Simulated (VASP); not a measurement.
# Gap, carriers and strain in K2Se (Fm-3m), part 8 of 8

The runs below take K2Se at its given cell and follow the band edges through several levels. The start is a cell from a database of measured crystal structures.

VASP 6.6.1, plane waves and PAW; the level of theory is named at each step.

So far, least gap on mesh and path (eV): step 3 (bands on a dense mesh) 1.90; step 8 (k-mesh 6×6×6, points per path segment 16) 1.90; step 10 (k-mesh 6×6×6, points per path segment 16, strain hydrostatic …) 1.93; step 14 (k-mesh 6×6×6, points per path segment 16, strain along x -0.5 %) 1.91; step 16 (k-mesh 6×6×6, points per path segment 16, strain along x 0.5 %) 1.89.

**18. Orbitals for bands with HSE06**

This step: PBE; plane waves and PAW (K_sv, Se) (VASP 6.6.1).

The hybrid starts from PBE orbitals, which saves many expensive cycles.

Contents of INCAR:

```
SYSTEM = K2Se
PREC = Accurate
ENCUT = 400
EDIFF = 1E-05
NELM = 100
ISMEAR = 0
SIGMA = 0.02
LREAL = .FALSE.
ALGO = Normal
GGA = PE
NBANDS = 18
LORBIT = 11
LWAVE = .TRUE.
LCHARG = .FALSE.
KPAR = 4
```

Contents of POSCAR:

```
K2Se
1.0
    0.0000000000      3.8380000000      3.8380000000
    3.8380000000      0.0000000000      3.8380000000
    3.8380000000      3.8380000000      0.0000000000
K Se
2 1
Direct
    0.2500000000      0.2500000000      0.2500000000
    0.7500000000      0.7500000000      0.7500000000
    0.0000000000      0.0000000000      0.0000000000
```

Contents of KPOINTS:

```
Automatic mesh
0
Gamma
4 4 4
0 0 0
```

The projector-augmented-wave data sets are K_sv and Se (LDA family, release 64).

Command:

```console
> mpirun -np 4 vasp_std
```

Output:

```text
[banner, memory and clock lines left out]
running    4 mpi-ranks, on    1 nodes
 distrk:  each k-point on    1 cores,    4 groups
 distr:  one band on    1 cores,    1 groups

 POSCAR found type information on POSCAR K Se
 POSCAR found :  2 types and       3 ions
|                                                                             |
|               ----> ADVICE to this user running VASP <----                  |
|                                                                             |
|     You enforced a specific xc type in the INCAR file but a different       |
|     [... a line on the potential file left out ...]
|     I HOPE YOU KNOW WHAT YOU ARE DOING!                                     |
|                                                                             |

 LDA part: xc-table for (Slater+PW92), standard interpolation
 POSCAR, INCAR and KPOINTS ok, starting setup
 FFT: planning ... GRIDC
 FFT: planning ... GRID_SOFT
 FFT: planning ... GRID
 WAVECAR not read
 entering main loop
       N       E                     dE             d eps       ncg     rms          rms(c)
DAV:   1     0.138624380299E+03    0.13862E+03   -0.94988E+03   288   0.936E+02
DAV:   2     0.275963800746E+01   -0.13586E+03   -0.13304E+03   310   0.294E+02
DAV:   3    -0.961335197739E+01   -0.12373E+02   -0.12336E+02   526   0.677E+01
DAV:   4    -0.988089165251E+01   -0.26754E+00   -0.26744E+00   400   0.944E+00
DAV:   5    -0.989075514307E+01   -0.98635E-02   -0.98630E-02   470   0.130E+00    0.474E+00
DAV:   6    -0.894887726176E+01    0.94188E+00   -0.22685E+00   366   0.540E+00    0.359E+00
DAV:   7    -0.885513114823E+01    0.93746E-01   -0.95391E-01   360   0.304E+00    0.237E+00
DAV:   8    -0.888598967940E+01   -0.30859E-01   -0.24748E-01   324   0.200E+00    0.951E-01
DAV:   9    -0.887189254610E+01    0.14097E-01   -0.52519E-02   366   0.691E-01    0.448E-01
DAV:  10    -0.887491125176E+01   -0.30187E-02   -0.11217E-02   308   0.404E-01    0.172E-01
DAV:  11    -0.887526130805E+01   -0.35006E-03   -0.11308E-03   396   0.114E-01    0.118E-01
DAV:  12    -0.887547121418E+01   -0.20991E-03   -0.39358E-04   308   0.788E-02    0.151E-01
DAV:  13    -0.887543039647E+01    0.40818E-04   -0.18020E-04   336   0.516E-02    0.343E-02
DAV:  14    -0.887543118250E+01   -0.78603E-06   -0.30349E-05   248   0.204E-02
   1 F= -.88754312E+01 E0= -.88754312E+01  d E =-.282264E-14
 writing wavefunctions
```

It took 6.2 s on 4 MPI ranks of AMD EPYC 7R43, shared host; peak memory 0.66 GiB; 22 s of CPU time.

Parts of OUTCAR (step 18):

```text
   k-points           NKPTS =      8   k-points in BZ     NKDIM =      8   number of bands    NBANDS=     18

   NELECT =      24.0000    total number of electrons

 E-fermi :  -0.4572

 k-point     1 :       0.0000    0.0000    0.0000
  band No.  band energies     occupation
    ...
      8     -13.3116      2.00000
      9     -10.5909      2.00000
     10      -0.6926      2.00000
     11      -0.6926      2.00000
     12      -0.6926      2.00000
     13       1.5899      0.00000
     14       4.7631      0.00000
     15       4.7631      0.00000
     16       6.7730      0.00000
     17       6.7730      0.00000
    ...

  Total        0.3472514      0.3472514      0.3472514      0.0000000      0.0000000     -0.0000000
  in kB        4.9205049      4.9205049      4.9205049      0.0000000      0.0000000     -0.0000000
  external PRESSURE =       4.9205049 kB  Pullay stress =       0.0000000 kB

  FREE ENERGIE OF THE ION-ELECTRON SYSTEM (eV)
  ---------------------------------------------------
  free  energy   TOTEN  =        -8.8754311825 eV

  energy  without entropy=       -8.8754311825  energy(sigma->0) =       -8.87543118

[... 7 parts as in an earlier step ...]

[... 10 further parts left out ...]
```

The PAW data sets were made with LDA, a small mismatch for this functional.

A gap read on the k-mesh alone can miss the band edges.

This step gave:

```
SCF cycles                     : 14
bands                          : 18
irreducible k-points           : 8
symmetry operations            : 48
free energy (TOTEN)            : -8.875 eV
Fermi energy                   : -0.4572 eV
pressure                       : 0.4921 GPa
valence top at k               : 0.5, 0.5, 0
gap on the k-mesh              : 2.150 eV
least direct gap on the k-mesh : 2.283 eV
```

At this level the gap is 2.15 eV on the k-mesh of the self-consistent run, which can miss the band edges.

**19. Bands with HSE06**

This step: HSE06; plane waves and PAW (K_sv, Se) (VASP 6.6.1).

A quarter of screened exact exchange corrects much of the semilocal gap error; its cost forces a coarser mesh.

Contents of INCAR:

```
SYSTEM = K2Se
PREC = Accurate
ENCUT = 400
EDIFF = 1E-06
NELM = 100
ISMEAR = 0
SIGMA = 0.02
LREAL = .FALSE.
ALGO = Normal
LHFCALC = .TRUE.
AEXX = 0.25
GGA = PE
HFSCREEN = 0.2
LASPH = .TRUE.
NBANDS = 18
PRECFOCK = Fast
LORBIT = 11
LWAVE = .FALSE.
LCHARG = .FALSE.
KPAR = 4
ISIF = 2
```

POSCAR is that of step 18.

KPOINTS is that of step 18.

Contents of KPOINTS_OPT:

```
Line mode
8
Line-mode
Reciprocal
  0.00000000   0.00000000   0.00000000 GAMMA
  0.50000000   0.00000000   0.50000000 X

  0.50000000   0.00000000   0.50000000 X
  0.50000000   0.25000000   0.75000000 W

  0.50000000   0.25000000   0.75000000 W
  0.37500000   0.37500000   0.75000000 K

  0.37500000   0.37500000   0.75000000 K
  0.00000000   0.00000000   0.00000000 GAMMA

  0.00000000   0.00000000   0.00000000 GAMMA
  0.50000000   0.50000000   0.50000000 L

  0.50000000   0.50000000   0.50000000 L
  0.62500000   0.25000000   0.62500000 U

  0.62500000   0.25000000   0.62500000 U
  0.50000000   0.25000000   0.75000000 W

  0.50000000   0.25000000   0.75000000 W
  0.50000000   0.50000000   0.50000000 L

  0.50000000   0.50000000   0.50000000 L
  0.37500000   0.37500000   0.75000000 K

  0.62500000   0.25000000   0.62500000 U
  0.50000000   0.00000000   0.50000000 X
```

The WAVECAR or CHGCAR of an earlier step is read.

Command:

```console
> mpirun -np 4 vasp_std
```

Output:

```text
[banner, memory and clock lines left out]
running    4 mpi-ranks, on    1 nodes
 distrk:  each k-point on    1 cores,    4 groups
 distr:  one band on    1 cores,    1 groups

 POSCAR found type information on POSCAR K Se
 POSCAR found :  2 types and       3 ions
 [... a notice as in an earlier step ...]

 LDA part: xc-table for (Slater+PW92), standard interpolation
 found WAVECAR, reading the header
 POSCAR, INCAR and KPOINTS ok, starting setup
 FFT: planning ... GRIDC
 FFT: planning ... GRID_SOFT
 FFT: planning ... GRID
 reading WAVECAR
 the WAVECAR file was read successfully
 initial charge from wavefunction
 entering main loop
       N       E                     dE             d eps       ncg     rms          rms(c)
DAV:   1    -0.102940268756E+02   -0.10294E+02   -0.46776E-01   298   0.540E+00    0.211E+00
DAV:   2    -0.102978986412E+02   -0.38718E-02   -0.21945E-02   380   0.674E-01    0.145E+00
DAV:   3    -0.102965964298E+02    0.13022E-02   -0.21029E-03   368   0.256E-01    0.824E-01
DAV:   4    -0.102962952254E+02    0.30120E-03   -0.81985E-04   408   0.128E-01    0.465E-01
DAV:   5    -0.102962337316E+02    0.61494E-04   -0.14636E-04   474   0.548E-02    0.259E-01
DAV:   6    -0.102962161707E+02    0.17561E-04   -0.27412E-05   338   0.249E-02    0.143E-01
DAV:   7    -0.102962137980E+02    0.23726E-05   -0.90917E-06   250   0.160E-02    0.786E-02
DAV:   8    -0.102962160801E+02   -0.22821E-05   -0.37379E-06   256   0.112E-02    0.432E-02
DAV:   9    -0.102962187436E+02   -0.26635E-05   -0.18913E-06   248   0.761E-03    0.238E-02
DAV:  10    -0.102962208268E+02   -0.20833E-05   -0.11056E-06   252   0.546E-03    0.131E-02
DAV:  11    -0.102962222784E+02   -0.14516E-05   -0.63242E-07   258   0.383E-03    0.739E-03
DAV:  12    -0.102962232080E+02   -0.92959E-06   -0.36316E-07   238   0.281E-03
   1 F= -.10296223E+02 E0= -.10296223E+02  d E =-.886218E-30
 Start KPOINTS_OPT (optional k-point list driver)
k-point batch [1-8\80]
       N       E                     dE             ncg
DAV:   1    -0.140603917759E+04   -0.37882E+04      288
DAV:   2    -0.264323803501E+04   -0.12372E+04      302
DAV:   3    -0.276117991244E+04   -0.11794E+03      480
DAV:   4    -0.276694932840E+04   -0.57694E+01      412
DAV:   5    -0.276721574203E+04   -0.26641E+00      488
DAV:   6    -0.276722128174E+04   -0.55397E-02      424
DAV:   7    -0.276722136666E+04   -0.84920E-04      480
DAV:   8    -0.276722136871E+04   -0.20547E-05      424
DAV:   9    -0.276722136874E+04   -0.31744E-07      350
[...]
k-point batch [73-80\80]
       N       E                     dE             ncg
DAV:   1    -0.139344777738E+04   -0.58155E+04      288
DAV:   2    -0.263939683343E+04   -0.12459E+04      298
DAV:   3    -0.276314935562E+04   -0.12375E+03      510
DAV:   4    -0.276937110674E+04   -0.62218E+01      416
DAV:   5    -0.276962882469E+04   -0.25772E+00      504
DAV:   6    -0.276963364807E+04   -0.48234E-02      414
DAV:   7    -0.276963370897E+04   -0.60901E-04      494
DAV:   8    -0.276963371023E+04   -0.12594E-05      336
DAV:   9    -0.276963371027E+04   -0.41052E-07      366
```

It took 15 min on 4 MPI ranks; peak memory 1.2 GiB.

OUTCAR, selected parts (step 19):

```text
   k-points           NKPTS =      8   k-points in BZ     NKDIM =     64   number of bands    NBANDS=     18

   NELECT =      24.0000    total number of electrons

  exchange ACFDT corr.  =         0.00000000  see jH, gK, PRB 81, 115126

 E-fermi :  -1.0570

 k-point     1 :       0.0000    0.0000    0.0000
  band No.  band energies     occupation
    ...
      8     -15.0217      2.00000
      9     -12.1558      2.00000
     10      -1.3297      2.00000
     11      -1.3297      2.00000
     12      -1.3297      2.00000
     13       1.8152      0.00000
     14       5.2841      0.00000
     15       5.2841      0.00000
     16       7.3332      0.00000
     17       7.3332      0.00000
    ...

  Total        0.1354981      0.1354981      0.1354981      0.0000000      0.0000000     -0.0000000
  in kB        1.9199892      1.9199892      1.9199892      0.0000000      0.0000000     -0.0000000
  external PRESSURE =       1.9199892 kB  Pullay stress =       0.0000000 kB

 POSITION                                       TOTAL-FORCE (eV/Angst)
 -----------------------------------------------------------------------------------
      1.91900      1.91900      1.91900         0.000000     -0.000000      0.000000
      5.75700      5.75700      5.75700         0.000000      0.000000     -0.000000
      0.00000      0.00000      0.00000        -0.000000     -0.000000     -0.000000
 -----------------------------------------------------------------------------------
    total drift:                                0.000000      0.000001      0.000000

  FREE ENERGIE OF THE ION-ELECTRON SYSTEM (eV)
  ---------------------------------------------------
  free  energy   TOTEN  =       -10.2962232080 eV

  energy  without entropy=      -10.2962232080  energy(sigma->0) =      -10.29622321

[... 7 parts as in an earlier step ...]

[... 9 further parts left out ...]
```

The k-mesh is coarse for exact exchange; levels may shift by about 0.1 eV on a finer one.

Numbers from this step:

```yaml
scf_cycles: 12
free_energy_toten: -10.30 eV
fermi_energy: -1.057 eV
pressure: 0.1920 GPa
least_gap_on_mesh_and_path: 3.029 eV
least_direct_gap_on_mesh_and_path: 3.145 eV
valence_top_at_k: 0.5893, 0.1786, 0.5893
```

Electronic bands along the path, in eV, zero at the valence-band top; v1 is the highest filled band, c1 the lowest empty one:

```
          point     v3     v2     v1    c1    c2    c3    c4
              Γ  -0.12  -0.12  -0.12  3.03  6.50  6.50  8.55
0.43 of the way  -0.48  -0.07  -0.07  4.12  5.95  6.86  7.45
              X  -0.78   0.00   0.00  4.25  6.04  7.70  7.73
0.43 of the way  -0.70  -0.09  -0.01  4.34  6.17  7.37  7.86
              W  -0.40  -0.40  -0.02  4.52  6.66  6.66  7.36
0.43 of the way  -0.52  -0.29  -0.02  4.52  6.41  6.95  7.42
              K  -0.58  -0.23   0.00  4.52  6.24  7.26  7.50
0.57 of the way  -0.46  -0.11  -0.06  4.22  6.37  6.41  7.79
              Γ  -0.12  -0.12  -0.12  3.03  6.50  6.50  8.55
0.43 of the way  -0.41  -0.08  -0.08  3.88  6.49  6.49  7.55
              L  -0.68  -0.02  -0.02  5.51  5.65  6.61  6.61
0.43 of the way  -0.61  -0.15  -0.01  5.15  5.86  6.80  6.87
              U  -0.58  -0.23   0.00  4.52  6.24  7.26  7.50
0.43 of the way  -0.54  -0.27  -0.01  4.52  6.34  7.05  7.45
              W  -0.40  -0.40  -0.02  4.52  6.66  6.66  7.36
0.43 of the way  -0.52  -0.27  -0.01  4.83  6.23  6.83  7.04
              L  -0.68  -0.02  -0.02  5.51  5.65  6.61  6.61
0.43 of the way  -0.61  -0.15  -0.01  5.15  5.86  6.80  6.87
              K  -0.58  -0.23   0.00  4.52  6.24  7.26  7.50
      jump to U  -0.58  -0.23   0.00  4.52  6.24  7.26  7.50
0.43 of the way  -0.71  -0.09   0.00  4.34  6.14  7.49  7.75
              X  -0.78   0.00   0.00  4.25  6.04  7.69  7.73
```

Of the projections kept (K, Se), the largest for each band there; the rest of the weight can lie on other orbitals:

```
point       v3       v2       v1       c1       c2       c3      c4
    Γ  Se 0.95  Se 0.94  Se 0.94  Se 0.52   K 0.92   K 0.92  K 0.71
    X  Se 0.93  Se 0.93  Se 0.93   K 0.89   K 0.89  Se 0.65  K 1.00
    W  Se 0.92  Se 0.92  Se 0.93   K 0.77   K 0.69   K 0.69  K 0.82
    K  Se 0.92  Se 0.92  Se 0.93   K 0.77   K 0.74   K 0.50  K 0.87
    Γ  Se 0.95  Se 0.94  Se 0.94  Se 0.52   K 0.92   K 0.92  K 0.71
    L  Se 0.91  Se 0.94  Se 0.94   K 0.64  Se 0.62   K 0.89  K 0.89
```

The electronic bands as a text plot (rows in eV, shown from -0.8 to 6.6 only):

```
    6.4 |++    +    ++ ++   ++++++++++++      + ++  +        +
    6.1 |  ++   ++++     +++++          +    + +     +     ++ +++
    5.8 |    ++                          + ++         + + +
    5.5 |                                +++           +++
    5.2 |                               +   +        ++   +
    4.9 |                 ++++         +     +             ++
    4.6 |    +++     +++++                    +++++++        ++
    4.3 |   +   +++++         +       +                        ++
    4.0 |                            +
    3.7 |  +                   +
    3.3 |                       ++  +
    3.0 |++                       ++
    2.7 |
    2.4 |
    2.1 |
    1.8 |
    1.5 |
    1.2 |
    0.9 |
    0.6 |
    0.3 |
    0.0 |********************************************************
   -0.3 | **         *******  ****  **       *********     ****
   -0.6 |   ********** *** ***        ************   ************
         Γ       X    W  K        Γ      L     U  W     L   K|U X
```

At this level the gap is 3.03 eV.

**20. Summary of results**

| Property | Result |
| --- | --- |
| gap, LDA | 1.90 eV |
| gap with spin-orbit coupling | 1.81 eV |
| gap, HSE06 without spin-orbit coupling | 3.03 eV |
| electron masses, over the table's valid entries, with spin-orbit coupling | 0.30 to 0.30 electron masses |
| hole masses, over the table's valid entries, with spin-orbit coupling | 2.0 to 8.2 electron masses |
| mean electronic dielectric constant | 3.42 |

In words: In this Fm-3m structure the LDA gap is 1.90 eV and indirect; the smallest direct gap is 2.05 eV. Spin-orbit coupling changes the gap by -94 meV on the same mesh. HSE06, on a coarser mesh, gives 3.03 eV, 1.12 eV more. The masses of the two step lengths differ by up to 1 %, so the edges with valid masses are near parabolic there; other directions were not tested. The strain series leaves spin-orbit coupling out, which changes how the degenerate or nearly degenerate top splits under uniaxial strain, so those slopes would differ with it. Stretching all axes by 0.5 % moves the gap by -30 meV. Where a small direct gap sets a mass, a semilocal functional that makes the gap too small makes the mass too light; phonons, excitons and temperature are left out.

[Lines on the potential files, build, host, timing and source positions are cut from VASP's logs without a mark.]

[Logs are printed without paths, hosts, clocks, repeated set-up lines and the standing remarks that a program may print on its own settings, such as how far it seeks lower states.]

[Hosts, paths, dates, database ids (printed as entryN), source tags and the programs' standing remarks are cut or masked in the printed files.]

[In band tables of VASP the shares of atoms and orbitals are scaled to a sum of 1 inside the atoms' spheres.]

[Gaps and slopes under strain along one axis are those of the sampled path and mesh points; where strain splits equal valleys, another of them can be the edge.]
